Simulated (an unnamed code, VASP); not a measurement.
# Si3N4: VASP beside the unnamed code, part 2 of 2

Wanted: the spread between two codes on one cell, functional and k mesh. The cell is taken from a series of runs on this material, whose earlier steps may have relaxed, scaled, displaced or heated it; both programs get it as it stands.

VASP 6.6.1 and the unnamed code.

So far: The structure; VASP: G0W0 gap, PBE.

## Step 3: unnamed code: G0W0 gap, PBE

Level of this step: the unnamed code beside VASP: G0W0 on Kohn-Sham DFT, plane waves, PBE (unnamed code).

The unnamed code runs on its PAW soft_1 files.

The same cell, functional and mesh now go to the unnamed code, which takes its cutoff from its data sets.

Contents of input.yaml:

```yaml
crystal:
  lattice:
    - [7.6044, 0.0, 0.0]
    - [-3.8022, 6.5856035805, 0.0]
    - [0.0, 0.0, 2.964426]
  atoms:
    - { symbol: Si, position: [0.7688626153, 0.1741273864, 0.25] }
    - { symbol: Si, position: [0.594735229, 0.7688626153, 0.75] }
    - { symbol: Si, position: [0.8258726136, 0.594735229, 0.25] }
    - { symbol: Si, position: [0.2311373847, 0.8258726136, 0.75] }
    - { symbol: Si, position: [0.405264771, 0.2311373847, 0.25] }
    - { symbol: Si, position: [0.1741273864, 0.405264771, 0.75] }
    - { symbol: "N", position: [0.0318549608, 0.329878887, 0.25] }
    - { symbol: "N", position: [0.7019760737, 0.0318549608, 0.75] }
    - { symbol: "N", position: [0.670121113, 0.7019760737, 0.25] }
    - { symbol: "N", position: [0.9681450392, 0.670121113, 0.75] }
    - { symbol: "N", position: [0.2980239263, 0.9681450392, 0.25] }
    - { symbol: "N", position: [0.329878887, 0.2980239263, 0.75] }
    - { symbol: "N", position: [0.6666666667, 0.3333333333, 0.25] }
    - { symbol: "N", position: [0.3333333333, 0.6666666667, 0.75] }
kpoints:
  mp_grid: { grid: [3, 3, 4] }
hamiltonian:
  xc: pbe
  pseudopotentials: { kind: paw, paw: { folder: soft_1 } }
scf:
  occupations: { method: fixed }
gw:
  n_empty_bands: 547
  ecut_chi: 140
  qp_bands: [v4, c4]
  qp_kpoints: band_edges
  screening: { model: contour_deformation }
```

Command:

```
$ dft run input.yaml --threads 3 --pin off --max-ram 92160MiB --backend cuda --events-out ev --progress --plain --runs-dir out --devices 1 --max-vram 13GiB
```

Numbers of over 12 decimals in the logs are rounded to 6 here.

Output:

```text
GPUs: using 1 of 1 available (devices: 1).
Engine: dft, x86_64-unknown-linux-gnu
Pseudopotentials: kind: paw
Pseudopotential: Si, paw, valence charge 4, recommended cutoff 420 eV (normal), soft_1/Si.paw
Pseudopotential: N, paw, valence charge 5, recommended cutoff 420 eV (normal), soft_1/N.paw
Functional definition: PBE
  parameter kappa = 0.804
  parameter beta = 0.066725
  exchange = pbe_x(kappa = kappa, mu = beta*pi^2/3)
  correlation = pbe_c(beta = beta)
device memory: the entry about to start is reckoned to put 2.4 GiB on a device that reports 47.3 GiB free (of which the cap on the GPU budget leaves the run 13.0 GiB)
GPU FFT provider: cuFFT
GPU libraries: cuBLAS 13.8.2, cuFFT 12.4.0, cuSOLVER 12.3.4
Crystal: 14 atoms, lattice volume = 148.457 Å³
Basis set: ecut = 420 eV, 2883 PW (Γ)
Bands: 46, of which v1, the nominal top of the filled ones, is band 32 counted from 1 (31 counted from 0)
Symmetry: 12 space group operations
Space group: P63/m (ITA 176), of the structure as read, at distance tolerance 5.3e-5 Å
k-points: 9 of 36
Non-local potential: Si, projectors of the file, l = 0: 2, l = 1: 2, l = 2: 1
Non-local potential: N, projectors of the file, l = 0: 2, l = 1: 2, l = 2: 1
PAW form: soft (Blöchl's): semilocal exchange-correlation on the pseudo side does not see the compensation charge
PAW one-centre angular grid: Si, 110 points (default); XC on 64 Gauss nodes
PAW one-centre angular grid: N, 110 points (default); XC on 64 Gauss nodes
Initial density: superposition of atomic densities (chi_scale 0.1, normalization cell, long waves kept (reshape's long-wave potential 0.01 eV rms))
Initial wavefunctions: pseudopotential atomic-orbital guess
GPU buffer pool allocated for 58320 grid points (all kernels)
GPU transforms: local potential and band sums: pruned to the plane-wave sphere, on 54×54×20
Functional: x = pbe(κ = 0.804, μ = 0.219515), c = pbe(β = 0.066725)
SCF iter   1: F=—  HF=-6912.967918 eV  |F-HF|=—  |Δ(HF+E_count)|=         —  Δρ=1.53e-1  dr2=3.68e1  ethr=3.10e-3  ⟨swp⟩=5.0  Hψ=1616  notcnv=0  defer=98
preconditioner: auto → Resta (q_TF=auto, 2.371 Å⁻¹)  ε∞=3.5  [insulator: Δε(μ)=5.755 eV  Ē_g=15.339 eV  n_scr=32 (ndim 8)  ℏωp=24.4 eV  f_vac=0.008  ε∞_Penn≈3.5]
SCF iter   2: F=—  HF=-6901.985199 eV  |F-HF|=—  |Δ(HF+E_count)|=    1.10e1  Δρ=4.90e-2  dr2=2.03e0  ethr=3.10e-3  ⟨swp⟩=3.4  Hψ=1100  notcnv=0  defer=95
SCF iter   3: F=—  HF=-6901.737385 eV  |F-HF|=—  |Δ(HF+E_count)|=   2.48e-1  Δρ=2.48e-2  dr2=5.13e-1  ethr=3.10e-3  ⟨swp⟩=1.0  Hψ=486  notcnv=0  defer=88
SCF iter   4: F=—  HF=-6901.723586 eV  |F-HF|=—  |Δ(HF+E_count)|=   1.38e-2  Δρ=2.33e-3  dr2=9.12e-3  ethr=8.02e-4  ⟨swp⟩=2.0  Hψ=366  notcnv=0  defer=104
SCF iter   5: F=—  HF=-6901.729859 eV  |F-HF|=—  |Δ(HF+E_count)|=   6.27e-3  Δρ=1.68e-3  dr2=4.25e-3  ethr=1.42e-5  ⟨swp⟩=3.0  Hψ=673  notcnv=0  defer=104
SCF iter   6: F=—  HF=-6901.730147 eV  |F-HF|=—  |Δ(HF+E_count)|=   2.88e-4  Δρ=3.29e-4  dr2=2.11e-4  ethr=6.64e-6  ⟨swp⟩=2.1  Hψ=603  notcnv=0  defer=104
SCF iter   7: F=—  HF=-6901.730335 eV  |F-HF|=—  |Δ(HF+E_count)|=   1.88e-4  Δρ=7.69e-5  dr2=1.48e-5  ethr=3.30e-7  ⟨swp⟩=2.0  Hψ=591  notcnv=0  defer=104
SCF iter   8: F=—  HF=-6901.730367 eV  |F-HF|=—  |Δ(HF+E_count)|=   3.20e-5  Δρ=2.07e-5  dr2=7.43e-7  ethr=2.31e-8  ⟨swp⟩=2.0  Hψ=675  notcnv=0  defer=88
SCF iter   9: F=-6901.730369 eV  HF=-6901.730369 eV  |F-HF|=2.39e-8  |Δ(HF+E_count)|=   1.42e-6  Δρ=2.83e-6  dr2=1.19e-8  ethr=1.56e-10  ⟨swp⟩=15.7  Hψ=2412  notcnv=0
SCF 1 converged in 9 iterations: F = -6901.730369 eV  dr2 = 1.19e-8
  greatest PAW one-centre occupation: 0.793 electrons in one spin orbital (limit 2), on the N atom at site 13 (counted from 0), in its partial waves of l = 0
device memory: the entry about to start is reckoned to put 3.0 GiB on a device that reports 48.8 GiB free (of which the cap on the GPU budget leaves the run 13.0 GiB)
NSCF: frozen V_eff on 9 k-points
the band table was solved once the SCF had ended and its energy, with any forces and stress, was formed, with the checks that follow a solve (1782 applications of the Hamiltonian). They found nothing against the state; the energy, forces and stress were not computed again (output.eigenvalues in the input reference)
device memory: the entry about to start is reckoned to put 5.4 GiB on a device that reports 48.9 GiB free (of which the cap on the GPU budget leaves the run 13.0 GiB)
NSCF: frozen V_eff on 9 k-points
G₀W₀ screening: q 1/9
[... further progress lines ...]
device memory: the entry about to start is reckoned to put 0.6 GiB on a device that reports 68.0 GiB free (of which the cap on the GPU budget leaves the run 13.0 GiB)
NSCF: frozen V_eff on 1 k-points
device memory: the entry about to start is reckoned to put 0.6 GiB on a device that reports 67.3 GiB free (of which the cap on the GPU budget leaves the run 13.0 GiB)
NSCF: frozen V_eff on 1 k-points
SCF converged after 9 iterations
Free energy (F): -6901.730369 eV
[...]
E_band       = 53.117836
  E_kinetic    = 1328.627387
  E_local      = -2031.257273  (includes V_loc(G=0)·N_el)
  E_nonlocal   = 403.920914
  E_hartree    = 716.992879
  E_xc         = -826.409249
  E_vxc        = -905.677616  (∫ρ·V_xc dr)
  E_paw        = -4098.041990  (= ΣΔE_a)
  E_vpaw       = -176.488761  (= ΣTr[D̂ρ^β])
  E_aug_tail   = 0.007582  (compensation charges beyond the density's cutoff)
  E_ewald      = -2395.570618
  E_smearing   = -0.000000  (= −TS)
  E_closure    = 0.000000  (closes the sum)
  Σ components = -6901.730369   (vs F -6901.730369, Δ=0.00e0)
--- Band table (eV; the first three rows and the last of 9) ---
  k-point 0: bands = [... 28 lower, 6.8335, 7.4958, 7.7027, 7.7625, 12.0105, 12.5415, 12.6220, 12.6220, ... 10 higher]
  k-point 1: bands = [... 28 lower, 6.5448, 6.7855, 6.7855, 8.0218, 13.7565, 13.7565, 14.4781, 14.7068, ... 10 higher]
  k-point 2: bands = [... 28 lower, 6.4724, 6.4724, 6.7848, 6.7848, 12.8379, 12.8379, 12.8379, 12.8379, ... 10 higher]
  k-point 8: bands = [... 28 lower, 6.6906, 6.6906, 7.0087, 7.0087, 13.1750, 13.1750, 13.9485, 13.9485, ... 10 higher]
--- G₀W₀: contour deformation, 6 samples at zero and on the imaginary axis and 1 off it, 36 q-points, 547 empty bands' worth ---
  eigenvalues of the whole cell's RPA ε∞ on this k-mesh (on a slab, of 1 + 4πα/V) = 4.0136, 4.0136, 4.3208; static W/v taken at q = 0 is 0.238405
  bands read: the sum over 579 bands ends inside a degenerate multiplet in 6 slots, whose members it reads at an even weight; the widest, k=2: bands 579 to 582 (counted from 1) at 1/4 each
  gw.qp_kpoints: band_edges: 8 of 9 stored k-points solved, in 1 pass; an edge of the gap read off the rows below is read off those points alone
    valence top: of the k-points left out ik 7 came nearest to being solved in a further pass, in band 32 (counted from 1, as in the quasiparticle table): it holds the edge there only if its correction is more favourable than any solved in that band by at least 0.765 eV; those differ by 0.174 eV
    conduction bottom: of the k-points left out ik 7 came nearest to being solved in a further pass, in band 33 (counted from 1, as in the quasiparticle table): it holds the edge there only if its correction is more favourable than any solved in that band by at least 1.324 eV; those differ by 0.175 eV
    ik  band        ε_KS         Σx   Σc(E_QP)       V_xc       Z   E_QP_lin       E_QP  E_QP is
     0    29      6.8335   -21.4619     3.1545   -17.3330  0.7910     5.8509     5.8591  root
     0    30      7.4958   -21.5410     3.2941   -17.2916  0.7873     6.5325     6.5406  root
     0    31      7.7027   -21.6980     3.1555   -17.6418  0.7874     6.7951     6.8020  root
     0    32      7.7625   -21.7914     3.2924   -17.5720  0.7877     6.8281     6.8354  root
     0    33     12.0105    -7.1933    -4.4612   -12.4544  0.8315    12.8147    12.8104  root
     0    34     12.5415    -8.9561    -4.2221   -13.9083  0.8249    13.2752    13.2717  root
     0    35     12.6220    -8.2123    -4.4941   -13.5940  0.8240    13.5152    13.5097  root
     0    36     12.6220    -8.2123    -4.4941   -13.5940  0.8240    13.5152    13.5097  root
     1    29      6.5448   -21.1861     3.3506   -16.7927  0.7866     5.4917     5.5021  root
     1    30      6.7855   -21.4143     3.2350   -17.1867  0.7888     5.7840     5.7929  root
     1    31      6.7855   -21.4143     3.2350   -17.1867  0.7888     5.7840     5.7929  root
     1    32      8.0218   -21.8330     3.1327   -17.8278  0.7891     7.1432     7.1493  root
     1    33     13.7565    -7.5883    -4.6297   -13.0497  0.8244    14.5933    14.5882  root
     1    34     13.7565    -7.5883    -4.6297   -13.0497  0.8244    14.5933    14.5882  root
     1    35     14.4781    -7.5762    -4.3006   -12.5367  0.8236    15.1413    15.1380  root
     1    36     14.7068    -7.9910    -4.7041   -13.6268  0.8150    15.6456    15.6384  root
     2    29      6.4724   -20.9500     3.3957   -16.4982  0.7836     5.4051     5.4163  root
     2    30      6.4724   -20.9500     3.3957   -16.4982  0.7836     5.4051     5.4163  root
     2    31      6.7848   -20.7268     3.2641   -16.4166  0.7875     5.7283     5.7387  root
     2    32      6.7848   -20.7268     3.2641   -16.4166  0.7875     5.7283     5.7387  root
     2    33     12.8379    -7.1081    -4.3494   -12.1591  0.8317    13.5428    13.5396  root
     2    34     12.8379    -7.1081    -4.3494   -12.1591  0.8317    13.5428    13.5396  root
     2    35     12.8379    -7.1081    -4.3494   -12.1591  0.8317    13.5428    13.5396  root
     2    36     12.8379    -7.1081    -4.3494   -12.1591  0.8317    13.5428    13.5396  root
[...]
8    29      6.6906   -21.1072     3.3078   -16.7676  0.7869     5.6487     5.6588  root
     8    30      6.6906   -21.1072     3.3078   -16.7676  0.7869     5.6487     5.6588  root
     8    31      7.0087   -21.1684     3.2624   -16.9088  0.7868     6.0024     6.0115  root
     8    32      7.0087   -21.1684     3.2624   -16.9088  0.7868     6.0024     6.0115  root
     8    33     13.1750    -7.9230    -4.5025   -13.2464  0.8266    14.0005    13.9959  root
     8    34     13.1750    -7.9230    -4.5025   -13.2464  0.8266    14.0005    13.9959  root
     8    35     13.9485    -6.6532    -4.4243   -11.7666  0.8299    14.6411    14.6377  root
     8    36     13.9485    -6.6532    -4.4243   -11.7666  0.8299    14.6411    14.6377  root
```

Elapsed: 21 s, on 1 × NVIDIA H100 80GB HBM3 (shared by up to 6 runs) with 3 threads of AMD EPYC 7R13 (Zen 3), shared host; peak memory 1.8 GiB.

## Step 4: Side by side

Known differences besides the potentials themselves: fixed occupations in the unnamed code, narrow Gaussian smearing in VASP; the cutoff is 420 eV in the unnamed code and 450 eV in VASP; VASP leaves aspherical gradient terms in its spheres out (LASPH is not set), the unnamed code keeps them; the unnamed code integrates over frequency by contour deformation, VASP on a grid of NOMEGA points; the unnamed code's G0W0 levels solve the quasiparticle equation, VASP's are linearised. Total energies have different zeros and are not compared.

Both answers:

```csv
quantity,unnamed code,VASP,difference
G0W0 gap on the mesh (eV),5.66,5.58,+0.08
Kohn-Sham gap under it (eV),3.99,3.98,+0.01
```

## Step 5: Outcome

| Item | Value |
| --- | --- |
| difference in G0W0 gap on the mesh (G0W0 gap, PBE) | 0.081 eV |

**Reading.** The difference in G0W0 gap on the mesh is 0.081 eV (G0W0 gap, PBE). Such differences can come from data sets, numerical settings and the points named under the comparisons, not from the functional's error against experiment.

[Lines on the potential files, build, host, timing and source positions are cut from VASP's logs without a mark.]

[Logs are printed without paths, hosts, clocks, repeated set-up lines and the standing remarks that a program may print on its own settings, such as how far it seeks lower states.]

[Hosts, paths, dates, database ids (printed as entryN), source tags and the programs' standing remarks are cut or masked in the printed files.]

[VASP runs that did not converge can be left out without a line of their own.]
